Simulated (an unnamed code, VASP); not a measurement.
**Cross-check of BaO (Fm-3m) between VASP and the unnamed code**

One calculation is typed for both programs; each brings its own data sets. How far apart do they land? The cell is taken from a series of runs on this material, whose earlier steps may have relaxed, scaled, displaced or heated it; both programs get it as it stands.

Calculated with the unnamed code; plane waves, with VASP 6.6.1 beside it; HSE06.

### 1. The starting structure

It takes space group Fm-3m (No. 225, cubic). The conventional cell has a = 5.490 Å, b = 5.490 Å, c = 5.490 Å, α = 90.00°, β = 90.00°, γ = 90.00°. Nearest to Ba lie 6 O at 2.75 Å. O has 6 Ba at 2.75 Å nearest. Farther neighbours and most contacts between anions are not listed.

### 2. The unnamed code: single point, HSE06

The unnamed code runs on its PAW soft_1 files.

With cell and atoms fixed, the geometry can't cause a difference; cores, projectors, grids and the points listed under the comparison can.

Contents of input.yaml:

```yaml
crystal:
  lattice:
    - [0.0, 2.7450539572, 2.7450539572]
    - [2.7450539572, 0.0, 2.7450539572]
    - [2.7450539572, 2.7450539572, 0.0]
  atoms:
    - { symbol: Ba, position: [0.0, 0.0, 0.0] }
    - { symbol: O, position: [0.5, 0.5, 0.5] }
basis:
  ecutwfc: 420
  xc_grid: 2
hamiltonian:
  xc: hse06
  pseudopotentials: { kind: paw, paw: { folder: soft_1 } }
kpoints:
  mp_grid: { grid: [6, 6, 6] }
scf:
  occupations: { method: fermi_dirac, width: 0.01 }
  max_iter: 150
output:
  forces: true
  stress: true
checkpoint:
  write: "../hse06.run"
  compress: false
  write_wavefunctions: false
  write_every: 100000
```

Started as:

```sh
dft run input.yaml --threads 4 --pin off --max-ram 15073MiB --backend cpu --events-out ev --progress --plain --runs-dir out
```

Numbers of over 12 decimals in the logs are rounded to 6 here.

The log of the run:

```text
Warning: output.stress: scf.convergence.dr2_threshold = 1e-7 eV (the SCF's general default) is looser than the 2e-10 eV advised for a printed stress (1e-10 eV for each atom of the cell: 2). What an SCF threshold leaves in a stress goes as its square root, and in the free energy as the threshold itself, and one threshold admits the most on a small cell: [figures from the program's tests cut] Set scf.convergence.dr2_threshold to 2e-10 eV or tighter. The threshold is an SCF's pass mark: one that does not reach it within its budget of iterations ends unconverged, or closes short of it on a stop that the run arms, and scf.convergence.dr2_threshold's page says what that costs each kind of run
Warning: output.stress: scf.exx.energy_threshold = 1e-6 eV is looser than the 2e-8 eV advised for a stress under a hybrid functional (1e-8 eV for each atom of the cell: 2). Every SCF of the exchange loop can meet its threshold on dr2 while the loop round them stops early: no threshold on dr2 bounds what that leaves in the stress. Set scf.exx.energy_threshold to 2e-8 eV or tighter. The threshold is the loop's pass mark: a loop that does not reach it within its budget of cycles ends unconverged, and scf.exx.energy_threshold's page has the law
Engine: dft, aarch64-unknown-linux-gnu
Pseudopotentials: kind: paw
Pseudopotential: Ba, paw, valence charge 10, recommended cutoff 420 eV (normal), soft_1/Ba.paw
Pseudopotential: O, paw, valence charge 6, recommended cutoff 420 eV (normal), soft_1/O.paw
Functional definition: HSE06
  parameter a = 0.25
  parameter omega = 0.11/bohr
  exchange = pbe_x - a*pbe_x_sr(omega) + a*exact_x_sr(omega)
  correlation = pbe_c
Crystal: 2 atoms, lattice volume = 41.370 Å³
Basis set: ecut = 420 eV, 869 PW (Γ), exchange–correlation on 54×54×54 points (8 copies of the dense FFT grid, shifted against one another)
Bands: 12, of which v1, the nominal top of the filled ones, is band 8 counted from 1 (7 counted from 0)
Symmetry: 48 space group operations
Space group: Fm-3m (ITA 225), of the structure as read, at distance tolerance 3.5e-5 Å
k-points: 16 of 216
Non-local potential: Ba, projectors of the file, l = 0: 3, l = 1: 2, l = 2: 2, l = 3: 2
Non-local potential: O, projectors of the file, l = 0: 2, l = 1: 2, l = 2: 1
PAW form: soft (Blöchl's): semilocal exchange-correlation on the pseudo side does not see the compensation charge
PAW frozen core: Ba, regenerated for the run's functional, and the local potential with it (the file was generated under x = pbe(κ = 0.804, μ = 0.219515), c = pbe(β = 0.066725))
PAW frozen core: O, regenerated for the run's functional, and the local potential with it (the file was generated under x = pbe(κ = 0.804, μ = 0.219515), c = pbe(β = 0.066725))
PAW one-centre angular grid: Ba, 194 points (default); XC on 64 Gauss nodes
PAW one-centre angular grid: O, 110 points (default); XC on 96 Gauss nodes
Initial density: superposition of atomic densities (chi_scale 0.1, normalization cell, long waves kept (reshape's long-wave potential 0.00 eV rms))
Initial wavefunctions: pseudopotential atomic-orbital guess
Functional: x = pbe(κ = 0.804, μ = 0.219515), c = pbe(β = 0.066725), warm-up for x = pbe(κ = 0.804, μ = 0.219515) + 0.25 (exact − pbe) at short range (hse, ω = 0.207870 Å⁻¹), c = pbe(β = 0.066725); HSE06 as pw.x's `hse` composes it (authors' and Libxc's form: `xc: wpbeh`)
SCF iter   1: F=—  HF=-6520.145687 eV  |F-HF|=—  |Δ(HF+E_count)|=         —  Δρ=9.34e-2  dr2=3.12e0  ethr=1.00e-1  ⟨swp⟩=6.6  Hψ=710  notcnv=0
preconditioner: auto → none  [insulator: Δε(μ)=0.750 eV  Ē_g=12.997 eV  σ=0.010 eV  W_gap=1.00  n_scr=14 (ndim 8)  ℏωp=21.6 eV  f_vac=0.000  D(μ)=0.00/eV (n_scr^D=0)]
iter 2 solved again at ethr=5.19e-4 eV; its pass at ethr=1.95e-2 eV (dr2=8.30e-2 eV) is discarded
SCF iter   2: F=—  HF=-6519.641622 eV  |F-HF|=—  |Δ(HF+E_count)|=   5.04e-1  Δρ=1.50e-2  dr2=7.87e-2  ethr=5.19e-4  ⟨swp⟩=5.6  Hψ=1062  notcnv=0  defer=13
SCF iter   3: F=—  HF=-6519.677424 eV  |F-HF|=—  |Δ(HF+E_count)|=   3.58e-2  Δρ=5.19e-3  dr2=1.08e-2  ethr=4.92e-4  ⟨swp⟩=3.2  Hψ=415  notcnv=0  defer=6
SCF iter   4: F=—  HF=-6519.689994 eV  |F-HF|=—  |Δ(HF+E_count)|=   1.26e-2  Δρ=1.64e-3  dr2=1.60e-3  ethr=6.78e-5  ⟨swp⟩=4.6  Hψ=542  notcnv=0  defer=12
SCF iter   5: F=-6519.689820 eV  HF=-6519.689975 eV  |F-HF|=1.55e-4  |Δ(HF+E_count)|=   1.96e-5  Δρ=5.68e-4  dr2=2.05e-4  ethr=1.00e-5  ⟨swp⟩=4.1  Hψ=487  notcnv=0  defer=7
SCF 1 stopped early in 5 iterations: F = -6519.689820 eV  dr2 = 2.05e-4
  greatest PAW one-centre occupation: 0.956 electrons in one spin orbital (limit 2), on the Ba atom at site 0 (counted from 0), in its partial waves of l = 0
Initial density: handed on by an earlier stage of this run
Initial wavefunctions: those handed on with the density
Functional: x = pbe(κ = 0.804, μ = 0.219515) + 0.25 (exact − pbe) at short range (hse, ω = 0.207870 Å⁻¹), c = pbe(β = 0.066725); HSE06 as pw.x's `hse` composes it (authors' and Libxc's form: `xc: wpbeh`)
Exchange kernel: α = 0.2500, screened, ω = 0.2079 Å⁻¹, Wigner–Seitz truncation, v(0) = 1046.4754 eV·Å³, q-mesh 6×6×6, nearest image of the exchange supercell L = 23.29 Å, pair-density grid 18×18×18, without the augmentation charges, whose exchange is taken in its separable form by FFT convolution over the k-point mesh (sized by the pseudopotential files, 24×24×24 at the most), smooth part of the exact exchange by density-matrix convolution
Frozen-core exchange: fock
SCF iter   1: F=—  HF=-6524.278740 eV  |F-HF|=—  |Δ(HF+E_count)|=         —  Δρ=8.84e-3  dr2=6.12e-2  ethr=1.28e-5  ⟨swp⟩=7.8  Hψ=953  notcnv=0
preconditioner: auto → none  [insulator: Δε(μ)=3.406 eV  Ē_g=15.433 eV  σ=0.010 eV  W_gap=1.00  n_scr=14 (ndim 8)  ℏωp=21.6 eV  f_vac=0.000  D(μ)=0.00/eV (n_scr^D=0)]
SCF iter   2: F=—  HF=-6524.262868 eV  |F-HF|=—  |Δ(HF+E_count)|=   1.59e-2  Δρ=3.31e-3  dr2=4.18e-3  ethr=1.28e-5  ⟨swp⟩=5.1  Hψ=716  notcnv=0  defer=1
SCF iter   3: F=—  HF=-6524.266911 eV  |F-HF|=—  |Δ(HF+E_count)|=   4.04e-3  Δρ=1.25e-3  dr2=4.97e-4  ethr=1.28e-5  ⟨swp⟩=4.4  Hψ=575  notcnv=0  defer=8
SCF iter   4: F=—  HF=-6524.266826 eV  |F-HF|=—  |Δ(HF+E_count)|=   8.57e-5  Δρ=3.10e-4  dr2=6.60e-5  ethr=2.52e-6  ⟨swp⟩=3.2  Hψ=417  notcnv=0  defer=3
SCF iter   5: F=-6524.266862 eV  HF=-6524.266865 eV  |F-HF|=3.07e-6  |Δ(HF+E_count)|=   3.95e-5  Δρ=1.46e-4  dr2=5.64e-6  ethr=3.53e-7  ⟨swp⟩=3.7  Hψ=391  notcnv=0  defer=8
SCF 2 stopped early in 5 iterations: F = -6524.266862 eV  dr2 = 5.64e-6
hybrid outer 1: dexx = +5.956e-3 eV, tail = 1.97e-5 eV
Exchange kernel: α = 0.2500, screened, ω = 0.2079 Å⁻¹, Wigner–Seitz truncation, v(0) = 1046.4754 eV·Å³, q-mesh 6×6×6, nearest image of the exchange supercell L = 23.29 Å, pair-density grid 18×18×18, without the augmentation charges, whose exchange is taken in its separable form by FFT convolution over the k-point mesh (sized by the pseudopotential files, 24×24×24 at the most), smooth part of the exact exchange by density-matrix convolution
Frozen-core exchange: fock
SCF iter   1: F=—  HF=-6524.266866 eV  |F-HF|=—  |Δ(HF+E_count)|=         —  Δρ=1.19e-4  dr2=6.63e-6  ethr=6.14e-7  ⟨swp⟩=5.6  Hψ=489  notcnv=0
preconditioner: auto → none  [insulator: Δε(μ)=3.219 eV  Ē_g=15.345 eV  σ=0.010 eV  W_gap=1.00  n_scr=14 (ndim 8)  ℏωp=21.6 eV  f_vac=0.003  D(μ)=0.00/eV (n_scr^D=0)]
SCF iter   2: F=—  HF=-6524.266865 eV  |F-HF|=—  |Δ(HF+E_count)|=   9.51e-7  Δρ=6.96e-5  dr2=2.57e-6  ethr=3.92e-8  ⟨swp⟩=3.9  Hψ=404  notcnv=0
SCF iter   3: F=—  HF=-6524.266865 eV  |F-HF|=—  |Δ(HF+E_count)|=   5.09e-7  Δρ=8.86e-6  dr2=6.38e-8  ethr=1.39e-8  ⟨swp⟩=3.0  Hψ=366  notcnv=0
SCF iter   4: F=—  HF=-6524.266865 eV  |F-HF|=—  |Δ(HF+E_count)|=   2.88e-7  Δρ=1.89e-5  dr2=1.26e-7  ethr=1.07e-10  ⟨swp⟩=4.6  Hψ=619  notcnv=0  defer=2
SCF iter   5: F=-6524.266865 eV  HF=-6524.266865 eV  |F-HF|=5.39e-9  |Δ(HF+E_count)|=   2.71e-8  Δρ=4.28e-6  dr2=6.78e-9  ethr=1.07e-10  ⟨swp⟩=4.1  Hψ=439  notcnv=0  defer=2
SCF 3 converged in 5 iterations: F = -6524.266865 eV  dr2 = 6.78e-9
  Residual-converged pass: ⟨swp⟩=3.0  Hψ=374  notcnv=0  max |occ|·‖R‖ = 2.4e-6 eV (tolerance 2.4e-6 eV)  dr2=6.76e-9  dr2_onsite=2.31e-10  max |Δocc| = 0.0e0
hybrid outer 2: dexx = +2.891e-7 eV, tail = 1.62e-8 eV, Δε = 2.01e-3 eV (about 7.59e-5 eV left of the loop's levels)
hybrid SCF converged: 2 outer / 10 inner (+5 warm-up), last move |dexx| = 2.89e-7 eV, tail = 1.62e-8 eV
Stability not checked: this state was not tested for a lower state beside it, because the functional holds exact exchange (a hybrid, or Hartree-Fock), whose exchange loop this test does not read (fock_operator; see scf.lower_state_search)
Free energy (F): -6524.266865 eV
Frozen-core exchange: fock
Harris-Foulkes:  -6524.266865 eV  (|F-HF|=5.39e-9)
Internal energy: -6524.266865 eV  (E = F + TS)
E sigma→0 (E₀):  -6524.266865 eV
Fermi energy:    9.631839 eV
--- Per-component energies (eV) ---
  E_band       = -33.457228
  E_kinetic    = 330.778372
  E_local      = -575.465338  (includes V_loc(G=0)·N_el)
  E_nonlocal   = 144.049837
  E_hartree    = 199.713359
  E_xc         = -217.720329
  E_vxc        = -178.000171  (∫ρ·V_xc dr)
  E_exx        = -38.363802  (= α·E_x^exact, valence–valence)
  E_paw        = -5377.870663  (= ΣΔE_a)
  E_vpaw       = -77.517933  (= ΣTr[D̂ρ^β])
  E_aug_tail   = 0.000742  (compensation charges beyond the density's cutoff)
  E_ewald      = -989.214152
  E_core_change = -0.174891  (= ΣΔE_core)
  E_smearing   = -0.000000  (= −TS)
  E_closure    = -0.000000  (closes the sum)
  Σ components = -6524.266865   (vs F -6524.266865, Δ=0.00e0)
--- Forces (eV/Å), atoms counted from 1 ---
  atom   1  Ba    -0.00000000     0.00000000     0.00000000
  atom   2  O      0.00000000    -0.00000000    -0.00000000
  max |Σ_I F_I| component: 1.06e-29 eV/Å
--- Stress (GPa, compression-positive) ---
        1.773639       0.000000       0.000000
        0.000000       1.773639      -0.000000
        0.000000       0.000000       1.773639
  P = ⅓ Tr σ = 1.7736 GPa (17.736 kbar)
--- Band table (eV; the first three rows and the last of 16) ---
  k-point 0: bands = ["-19.3110", "-8.5855", "-2.6688", "-2.6688", "-2.6688", "7.4360", "7.4360", "7.4360", "13.0745"]
  k-point 1: bands = ["-19.2330", "-8.7784", "-2.7498", "-2.6986", "-2.6986", "6.9360", "7.1099", "7.1099", "13.7885"]
  k-point 2: bands = ["-19.0699", "-9.1698", "-2.8999", "-2.7562", "-2.7562", "6.1614", "6.5425", "6.5425", "14.0071"]
  k-point 15: bands = ["-18.8966", "-8.9758", "-4.1613", "-3.6425", "-2.9093", "6.7395", "7.7084", "7.8799", "12.5667"]
  guard bands above this table: 3 of the run's 12 bands. The solve was not asked for them (output.publish_guard_bands: true or output.eigenvalues: true publishes all)
```

Run time: 7.9 s. Hardware: 4 threads of Arm Neoverse V2, shared host; peak memory 1.3 GiB.

The run ends at a pressure of 1.77 GPa.

(Continued in part 2 of 2.)

[Lines on the potential files, build, host, timing and source positions are cut from VASP's logs without a mark.]

[Logs are printed without paths, hosts, clocks, repeated set-up lines and the standing remarks that a program may print on its own settings, such as how far it seeks lower states.]

[Hosts, paths, dates, database ids (printed as entryN), source tags and the programs' standing remarks are cut or masked in the printed files.]

[VASP runs that did not converge can be left out without a line of their own.]
